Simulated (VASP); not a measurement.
Here is a VASP 6.6.1 calculation.

INCAR

```
PREC = Accurate ; ENCUT = 520
EDIFF = 1E-8 ; ISMEAR = -1
SIGMA = 0.03 ; LREAL = F
LASPH = T ; NELM = 60
ALGO = Normal ; ISIF = 2
LWAVE = F ; LCHARG = F
GGA = PS ; LEFG = T
NBANDS = 17
```

Contents of KPOINTS:

```
Automatic mesh
0
Gamma
  13 13 13
```

Contents of POSCAR:

```
TiOs
1.0
    3.0800000000     -0.0308000000     -0.0308000000
   -0.0308000000      3.0800000000     -0.0308000000
   -0.0308000000     -0.0308000000      3.0800000000
Ti Os
1 1
Direct
    0.5000000000      0.5000000000      0.5000000000
    0.0000000000      0.0000000000      0.0000000000
```

Potentials or basis: VASP PAW PBE potentials, release 64 (Ti_sv, Os).

Run with:

```bash
$ cat potpaw_PBE.64/Ti_sv/POTCAR potpaw_PBE.64/Os/POTCAR > POTCAR
$ mpirun -np 1 vasp_std > vasp.out
```

(1) What does it give for the pressure?

(2) What does it give for the band gap on the k mesh?

Answers

(1) -4.5 GPa.

(2) zero (bands 10 and 11 overlap by 1.08 eV).

Caveat: the cell differs from its parent crystal (equal xy, yz and zx shear strains of -2 %); the cell stands under tension; without QUAD_EFG the Cq values of the log hold for a quadrupole moment of 1 mb, not for the nuclei; the PAW data sets were made with another functional, which shifts forces and pressure a little; spin-orbit coupling is left out, which moves the levels of the heavy elements.

Run time: the VASP run behind this (2 atoms in its input) took 34 s of wall time on one MPI rank of Intel Xeon 6975P-C (Granite Rapids). The host was shared, so the time is rough.
